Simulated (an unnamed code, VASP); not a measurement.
# Cross-check of ZnO (zincite) between VASP and the unnamed code, part 2 of 2

Wanted: the spread between two codes on one cell, functional and k mesh. The cell is taken from a series of runs on this material, whose earlier steps may have relaxed, scaled, displaced or heated it; both programs get it as it stands.

VASP 6.6.1 and the unnamed code.

So far. Step 2 (VASP: single point, HSE06, spin-orbit coupling): The run ends at a pressure of 1.67 GPa, with forces up to 0.083 eV/Å.

### Step 3. The unnamed code: single point, HSE06, spin-orbit coupling

Level of this step: the unnamed code beside VASP: Kohn-Sham DFT, plane waves, HSE06, spin-orbit coupling (unnamed code).

The unnamed code runs on its fully relativistic PAW (standard-fr) files.

The same cell, functional, mesh and smearing now go to the unnamed code, which takes its cutoff from its data sets.

File input.yaml:

```yaml
crystal:
  lattice:
    - [3.249308, 0.0, 0.0]
    - [-1.624654, 2.8139832727, 0.0]
    - [0.0, 0.0, 5.205709]
  atoms:
    - { symbol: Zn, position: [0.3333333333, 0.6666666667, 0.5] }
    - { symbol: Zn, position: [0.6666666667, 0.3333333333, 0.0] }
    - { symbol: O, position: [0.6666666667, 0.3333333333, 0.37901] }
    - { symbol: O, position: [0.3333333333, 0.6666666667, 0.87901] }
hamiltonian:
  xc: hse06
  pseudopotentials: { kind: paw_fr }
kpoints:
  mp_grid: { grid: [8, 8, 4] }
scf:
  occupations: { method: fermi_dirac, width: 0.03 }
  convergence: { dr2_threshold: 1.0e-09 }
magnetization:
  noncollinear: true
  spin_orbit: true
output:
  eigenstates: { nscf_kmesh: { grid: [14, 14, 8] } }
```

Launch:

```bash
$ dft run input.yaml --threads 8 --pin off --max-ram 20480MiB --backend cpu --events-out ev --progress --plain --runs-dir out
```

Numbers of over 12 decimals in the logs are rounded to 6 here.

What it wrote:

```text
Engine: dft, aarch64-unknown-linux-gnu
Pseudopotentials: kind: paw_fr
Pseudopotential: Zn, paw_fr, valence charge 12, recommended cutoff 420 eV (normal), Zn.paw#standard-fr
Pseudopotential: O, paw_fr, valence charge 6, recommended cutoff 420 eV (normal), O.paw#standard-fr
Functional definition: HSE06
  parameter a = 0.25
  parameter omega = 0.11/bohr
  exchange = pbe_x - a*pbe_x_sr(omega) + a*exact_x_sr(omega)
  correlation = pbe_c
non-collinear run that drives no moment, with spin-orbit: no starting moment large enough to seed its density (crystal.atoms[].spin), no starting occupations that ask for one, no magnetisation constraint and no magnetic field, so the semilocal B_xc is pinned to zero
Crystal: 4 atoms, lattice volume = 47.598 Å³
Basis set: ecut = 420 eV, 941 PW (Γ)
Bands: 44, of which v1, the nominal top of the filled ones, is band 36 counted from 1 (35 counted from 0)
Symmetry: 12 space group operations + 12 with time reversal
Magnetic group: BNS 186.204 (UNI 1434), of the structure as read, at distance tolerance 3.6e-5 Å
k-points: 30 of 256 (time reversal used)
Projection manifold: j_resolved (fully-relativistic pseudo-atomic orbitals)
Non-local potential: Zn, projectors of the file, l = 0: 2, l = 1: 4, l = 2: 6, l = 3: 2
Non-local potential: O, projectors of the file, l = 0: 2, l = 1: 4, l = 2: 2
PAW form: soft (Blöchl's): semilocal exchange-correlation on the pseudo side does not see the compensation charge
PAW frozen core: Zn, regenerated for the run's functional, and the local potential with it (the file was generated under x = pbe(κ = 0.804, μ = 0.219515), c = pbe(β = 0.066725))
PAW frozen core: O, regenerated for the run's functional, and the local potential with it (the file was generated under x = pbe(κ = 0.804, μ = 0.219515), c = pbe(β = 0.066725))
PAW one-centre angular grid: Zn, 590 points (default); XC on 197 of its mesh's 2673 points in the sphere
PAW one-centre angular grid: O, 110 points (default); XC on 64 Gauss nodes
Initial density: superposition of atomic densities (chi_scale 0.1, normalization cell, long waves kept (reshape's long-wave potential 0.00 eV rms))
Initial wavefunctions: pseudopotential atomic-orbital guess
Functional: x = pbe(κ = 0.804, μ = 0.219515), c = pbe(β = 0.066725), warm-up for x = pbe(κ = 0.804, μ = 0.219515) + 0.25 (exact − pbe) at short range (hse, ω = 0.207870 Å⁻¹), c = pbe(β = 0.066725); HSE06 as pw.x's `hse` composes it (authors' and Libxc's form: `xc: wpbeh`)
SCF iter   1: F=—  HF=-7774.737975 eV  |F-HF|=—  |Δ(HF+E_count)|=         —  Δρ=1.04e-1  dr2=2.75e0  dr2_m=0.00e0 (ungated)  ethr=1.00e-1  |M|=0.00e0 ∫|m|=0.00e0 μB  |m|>n=0.0e0 m-floor=0.0e0 τ_xc=0.0e0  β_m=0.30  ⟨swp⟩=6.3  Hψ=4846  notcnv=0
preconditioner: auto → none  [insulator: Δε(μ)=1.326 eV  Ē_g=13.972 eV  σ=0.030 eV  W_gap=1.00  n_scr=22 (ndim 8)  ℏωp=32.3 eV  f_vac=0.000  D(μ)=0.00/eV (n_scr^D=0)]
SCF iter   2: F=—  HF=-7773.898752 eV  |F-HF|=—  |Δ(HF+E_count)|=   8.39e-1  Δρ=4.14e-2  dr2=4.50e-1  dr2_m=0.00e0 (ungated)  ethr=7.64e-3  |M|=0.00e0 ∫|m|=0.00e0 μB  |m|>n=0.0e0 m-floor=0.0e0 τ_xc=0.0e0  β_m=0.37  ⟨swp⟩=3.1  Hψ=3136  notcnv=0  defer=4
SCF iter   3: F=—  HF=-7773.814484 eV  |F-HF|=—  |Δ(HF+E_count)|=   8.43e-2  Δρ=1.53e-2  dr2=4.77e-2  dr2_m=0.00e0 (ungated)  ethr=1.25e-3  |M|=0.00e0 ∫|m|=0.00e0 μB  |m|>n=0.0e0 m-floor=0.0e0 τ_xc=0.0e0  β_m=0.46  ⟨swp⟩=3.4  Hψ=3110  notcnv=0  defer=6
iter 4 solved again at ethr=1.33e-5 eV; its pass at ethr=1.33e-4 eV (dr2=4.77e-3 eV) is discarded
SCF iter   4: F=—  HF=-7773.811398 eV  |F-HF|=—  |Δ(HF+E_count)|=   3.09e-3  Δρ=4.12e-3  dr2=4.59e-3  dr2_m=0.00e0 (ungated)  ethr=1.33e-5  |M|=0.00e0 ∫|m|=0.00e0 μB  |m|>n=0.0e0 m-floor=0.0e0 τ_xc=0.0e0  β_m=0.53  ⟨swp⟩=4.1  Hψ=6108  notcnv=0  defer=15
SCF iter   5: F=—  HF=-7773.814201 eV  |F-HF|=—  |Δ(HF+E_count)|=   2.80e-3  Δρ=2.02e-3  dr2=9.30e-4  dr2_m=0.00e0 (ungated)  ethr=1.28e-5  |M|=0.00e0 ∫|m|=0.00e0 μB  |m|>n=0.0e0 m-floor=0.0e0 τ_xc=0.0e0  β_m=0.56  ⟨swp⟩=3.1  Hψ=3643  notcnv=0  defer=4
SCF iter   6: F=—  HF=-7773.814568 eV  |F-HF|=—  |Δ(HF+E_count)|=   3.67e-4  Δρ=6.83e-4  dr2=1.22e-4  dr2_m=0.00e0 (ungated)  ethr=2.58e-6  |M|=0.00e0 ∫|m|=0.00e0 μB  |m|>n=0.0e0 m-floor=0.0e0 τ_xc=0.0e0  β_m=0.61  ⟨swp⟩=3.1  Hψ=3055  notcnv=0  defer=4
SCF iter   7: F=-7773.814549 eV  HF=-7773.814560 eV  |F-HF|=1.09e-5  |Δ(HF+E_count)|=   8.79e-6  Δρ=1.74e-4  dr2=6.70e-6  dr2_m=0.00e0 (ungated)  ethr=3.38e-7  |M|=0.00e0 ∫|m|=0.00e0 μB  |m|>n=0.0e0 m-floor=0.0e0 τ_xc=0.0e0  ⟨swp⟩=3.0  Hψ=2661  notcnv=0  defer=2
SCF 1 stopped early in 7 iterations: F = -7773.814549 eV  dr2 = 6.70e-6
  greatest PAW one-centre occupation: 0.987 electrons in one spin orbital (limit 2), on the Zn atom at site 0 (counted from 0), in its partial waves of l = 2
Projection manifold: j_resolved (fully-relativistic pseudo-atomic orbitals)
Initial density: handed on by an earlier stage of this run
Initial wavefunctions: those handed on with the density
Functional: x = pbe(κ = 0.804, μ = 0.219515) + 0.25 (exact − pbe) at short range (hse, ω = 0.207870 Å⁻¹), c = pbe(β = 0.066725); HSE06 as pw.x's `hse` composes it (authors' and Libxc's form: `xc: wpbeh`)
Exchange kernel: α = 0.2500, screened, ω = 0.2079 Å⁻¹, Wigner–Seitz truncation, v(0) = 1046.5505 eV·Å³, q-mesh 8×8×4, nearest image of the exchange supercell L = 20.82 Å, pair-density grid 18×18×30, without the augmentation charges, whose exchange is taken in its separable form by FFT convolution over the k-point mesh (sized by the pseudopotential files, 20×20×36 at the most), smooth part of the exact exchange by density-matrix convolution
Frozen-core exchange: fock
SCF iter   1: F=—  HF=-7772.375751 eV  |F-HF|=—  |Δ(HF+E_count)|=         —  Δρ=2.62e-2  dr2=1.79e-1  dr2_m=0.00e0 (ungated)  ethr=1.86e-7  |M|=0.00e0 ∫|m|=0.00e0 μB  |m|>n=0.0e0 m-floor=0.0e0 τ_xc=0.0e0  β_m=0.30  ⟨swp⟩=11.2  Hψ=7940  notcnv=0
preconditioner: auto → none  [insulator: Δε(μ)=2.573 eV  Ē_g=15.700 eV  σ=0.030 eV  W_gap=1.00  n_scr=22 (ndim 8)  ℏωp=32.3 eV  f_vac=0.035  D(μ)=0.00/eV (n_scr^D=0)]
SCF iter   2: F=—  HF=-7772.308212 eV  |F-HF|=—  |Δ(HF+E_count)|=   6.75e-2  Δρ=4.26e-3  dr2=5.44e-3  dr2_m=0.00e0 (ungated)  ethr=1.86e-7  |M|=0.00e0 ∫|m|=0.00e0 μB  |m|>n=0.0e0 m-floor=0.0e0 τ_xc=0.0e0  β_m=0.39  ⟨swp⟩=5.0  Hψ=6011  notcnv=0
[...]
SCF iter   4: F=—  HF=-7772.335933 eV  |F-HF|=—  |Δ(HF+E_count)|=   5.64e-4  Δρ=1.00e-3  dr2=2.01e-4  dr2_m=0.00e0 (ungated)  ethr=1.86e-7  |M|=0.00e0 ∫|m|=0.00e0 μB  |m|>n=0.0e0 m-floor=0.0e0 τ_xc=0.0e0  β_m=0.63  ⟨swp⟩=4.0  Hψ=4448  notcnv=0
SCF iter   5: F=—  HF=-7772.336892 eV  |F-HF|=—  |Δ(HF+E_count)|=   9.59e-4  Δρ=5.92e-4  dr2=1.03e-4  dr2_m=0.00e0 (ungated)  ethr=1.86e-7  |M|=0.00e0 ∫|m|=0.00e0 μB  |m|>n=0.0e0 m-floor=0.0e0 τ_xc=0.0e0  β_m=0.63  ⟨swp⟩=4.0  Hψ=4240  notcnv=0
SCF iter   6: F=-7772.336866 eV  HF=-7772.336869 eV  |F-HF|=2.85e-6  |Δ(HF+E_count)|=   2.23e-5  Δρ=1.02e-4  dr2=5.94e-6  dr2_m=0.00e0 (ungated)  ethr=1.86e-7  |M|=0.00e0 ∫|m|=0.00e0 μB  |m|>n=0.0e0 m-floor=0.0e0 τ_xc=0.0e0  ⟨swp⟩=3.0  Hψ=3008  notcnv=0
SCF 2 stopped early in 6 iterations: F = -7772.336866 eV  dr2 = 5.94e-6
  greatest PAW one-centre occupation: 0.989 electrons in one spin orbital (limit 2), on the Zn atom at site 1 (counted from 0), in its partial waves of l = 2
hybrid outer 1: dexx = +2.487e-2 eV, tail = 1.03e-4 eV
Projection manifold: j_resolved (fully-relativistic pseudo-atomic orbitals)
Exchange kernel: α = 0.2500, screened, ω = 0.2079 Å⁻¹, Wigner–Seitz truncation, v(0) = 1046.5505 eV·Å³, q-mesh 8×8×4, nearest image of the exchange supercell L = 20.82 Å, pair-density grid 18×18×30, without the augmentation charges, whose exchange is taken in its separable form by FFT convolution over the k-point mesh (sized by the pseudopotential files, 20×20×36 at the most), smooth part of the exact exchange by density-matrix convolution
Frozen-core exchange: fock
SCF iter   1: F=—  HF=-7772.335570 eV  |F-HF|=—  |Δ(HF+E_count)|=         —  Δρ=1.10e-4  dr2=4.81e-6  dr2_m=0.00e0 (ungated)  ethr=1.42e-6  |M|=0.00e0 ∫|m|=0.00e0 μB  |m|>n=0.0e0 m-floor=0.0e0 τ_xc=0.0e0  β_m=0.30  ⟨swp⟩=5.3  Hψ=3077  notcnv=0
preconditioner: auto → none  [insulator: Δε(μ)=2.509 eV  Ē_g=15.456 eV  σ=0.030 eV  W_gap=1.00  n_scr=22 (ndim 8)  ℏωp=32.3 eV  f_vac=0.050  D(μ)=0.00/eV (n_scr^D=0)]
iter 2 solved again at ethr=6.49e-10 eV; its pass at ethr=1.21e-8 eV (dr2=2.33e-7 eV) is discarded
SCF iter   2: F=—  HF=-7772.335571 eV  |F-HF|=—  |Δ(HF+E_count)|=   1.68e-6  Δρ=2.93e-5  dr2=3.50e-7  dr2_m=0.00e0 (ungated)  ethr=6.49e-10  |M|=0.00e0 ∫|m|=0.00e0 μB  |m|>n=0.0e0 m-floor=0.0e0 τ_xc=0.0e0  β_m=0.65  ⟨swp⟩=2.1  Hψ=6458  notcnv=0  defer=6
SCF iter   3: F=—  HF=-7772.335573 eV  |F-HF|=—  |Δ(HF+E_count)|=   1.43e-6  Δρ=2.06e-5  dr2=1.16e-7  dr2_m=0.00e0 (ungated)  ethr=6.29e-10  |M|=0.00e0 ∫|m|=0.00e0 μB  |m|>n=0.0e0 m-floor=0.0e0 τ_xc=0.0e0  β_m=0.65  ⟨swp⟩=4.2  Hψ=4700  notcnv=0
SCF iter   4: F=—  HF=-7772.335573 eV  |F-HF|=—  |Δ(HF+E_count)|=   5.42e-9  Δρ=2.53e-6  dr2=4.06e-9  dr2_m=0.00e0 (ungated)  ethr=3.07e-10  |M|=0.00e0 ∫|m|=0.00e0 μB  |m|>n=0.0e0 m-floor=0.0e0 τ_xc=0.0e0  β_m=0.82  ⟨swp⟩=3.0  Hψ=3118  notcnv=0
SCF iter   5: F=—  HF=-7772.335573 eV  |F-HF|=—  |Δ(HF+E_count)|=   4.60e-8  Δρ=4.10e-6  dr2=3.88e-9  dr2_m=0.00e0 (ungated)  ethr=2.64e-12  |M|=0.00e0 ∫|m|=0.00e0 μB  |m|>n=0.0e0 m-floor=0.0e0 τ_xc=0.0e0  β_m=0.82  ⟨swp⟩=4.3  Hψ=4866  notcnv=0  defer=12
SCF iter   6: F=-7772.335573 eV  HF=-7772.335573 eV  |F-HF|=1.82e-11  |Δ(HF+E_count)|=   2.10e-9  Δρ=2.76e-7  dr2=8.40e-11  dr2_m=0.00e0 (ungated)  ethr=2.64e-12  |M|=0.00e0 ∫|m|=0.00e0 μB  |m|>n=0.0e0 m-floor=0.0e0 τ_xc=0.0e0  ⟨swp⟩=4.0  Hψ=4325  notcnv=0
SCF 3 converged in 6 iterations: F = -7772.335573 eV  dr2 = 8.40e-11
hybrid outer 2: dexx = +1.433e-6 eV, tail = 2.59e-8 eV, Δε = 5.42e-3 eV (about 1.16e-4 eV left of the loop's levels)
NSCF: frozen V_eff on 120 k-points
hybrid SCF converged: 2 outer / 12 inner (+7 warm-up), last move |dexx| = 1.43e-6 eV, tail = 2.59e-8 eV
Magnetization: |M| = 0.0000 μB,  M = (+0.0000, +0.0000, +0.0000) μB
Absolute magnetization: 0.0000 μB (∫|m|)
  site 0: m = (+0.0000, +0.0000, +0.0000) μB, |m| = 0.0000 μB  (R = 0.81 Å)
  site 1: m = (+0.0000, +0.0000, +0.0000) μB, |m| = 0.0000 μB  (R = 0.81 Å)
  site 2: m = (+0.0000, +0.0000, +0.0000) μB, |m| = 0.0000 μB  (R = 0.81 Å)
  site 3: m = (+0.0000, +0.0000, +0.0000) μB, |m| = 0.0000 μB  (R = 0.81 Å)
Free energy (F): -7772.335572 eV
Frozen-core exchange: fock
Harris-Foulkes:  -7772.335572 eV  (|F-HF|=1.82e-11)
Internal energy: -7772.335572 eV  (E = F + TS)
E sigma→0 (E₀):  -7772.335572 eV
Fermi energy:    7.208964 eV
--- Per-component energies (eV) ---
  E_band       = -8.215854
  E_kinetic    = 613.197479
  E_local      = -4024.018860  (includes V_loc(G=0)·N_el)
  E_nonlocal   = 1341.715360
  E_hartree    = 1664.747119
  E_xc         = -334.014746
  E_vxc        = -230.661896  (∫ρ·V_xc dr)
  E_exx        = -122.706025  (= α·E_x^exact, valence–valence)
  E_paw        = -3949.895036  (= ΣΔE_a)
  E_vpaw       = -792.533670  (= ΣTr[D̂ρ^β])
  E_aug_tail   = 0.004207  (compensation charges beyond the density's cutoff)
  E_ewald      = -2962.594745
  E_core_change = 1.229675  (= ΣΔE_core)
  E_smearing   = -0.000000  (= −TS)
  E_closure    = -0.000000  (closes the sum)
  Σ components = -7772.335572   (vs F -7772.335572, Δ=-9.09e-13)
--- Band table (eV; the first three rows and the last of 30) ---
  k-point 0: bands = [... 32 lower, 5.9286, 5.9286, 5.9445, 5.9445, 8.4549, 8.4549, 13.1745, 13.1745, ... 4 higher]
  k-point 1: bands = [... 32 lower, 5.8041, 5.8041, 5.8202, 5.8202, 9.5023, 9.5023, 12.6118, 12.6118, ... 4 higher]
  k-point 2: bands = [... 32 lower, 5.5194, 5.5194, 5.5194, 5.5194, 11.2092, 11.2092, 11.2092, 11.2092, ... 4 higher]
  k-point 29: bands = [... 32 lower, 4.6485, 4.6485, 4.6558, 4.6558, 15.0683, 15.0683, 15.0937, 15.0937, ... 4 higher]
```

It took 35 min on 8 threads of Arm Neoverse V2, shared host; peak memory 4 GiB.

### Step 4. Differences

Known differences besides the potentials themselves: spin-orbit coupling enters by fully relativistic files in the unnamed code and inside the spheres in VASP; exact exchange at q = 0 is treated differently, which shows on coarse meshes; VASP keeps PBE cores, the unnamed code makes them for the functional; the cutoff is 420 eV in the unnamed code and 520 eV in VASP; VASP takes a coarser grid for exact exchange (PRECFOCK = Fast). Total energies have different zeros and are not compared.

The two programs side by side:

```tsv
quantity	unnamed code	VASP	difference
gap on the k mesh (eV)	2.510	2.466	+0.044
```

A gap on the mesh is an upper bound, since the band edges may lie between its points.

### Step 5. What came out

```json
{"difference in gap on the k mesh (single point, HSE06, spin-orbit coupling)": "0.044 eV"}
```

The difference in gap on the k mesh is 0.044 eV (single point, HSE06, spin-orbit coupling), within the 0.08 eV picked in this series as the mark of a large difference. Such differences can come from data sets, numerical settings and the points named under the comparisons, not from the functional's error against experiment.

[Lines on the potential files, build, host, timing and source positions are cut from VASP's logs without a mark.]

[Logs are printed without paths, hosts, clocks, repeated set-up lines and the standing remarks that a program may print on its own settings, such as how far it seeks lower states.]

[Hosts, paths, dates, database ids (printed as entryN), source tags and the programs' standing remarks are cut or masked in the printed files.]

[VASP runs that did not converge can be left out without a line of their own.]
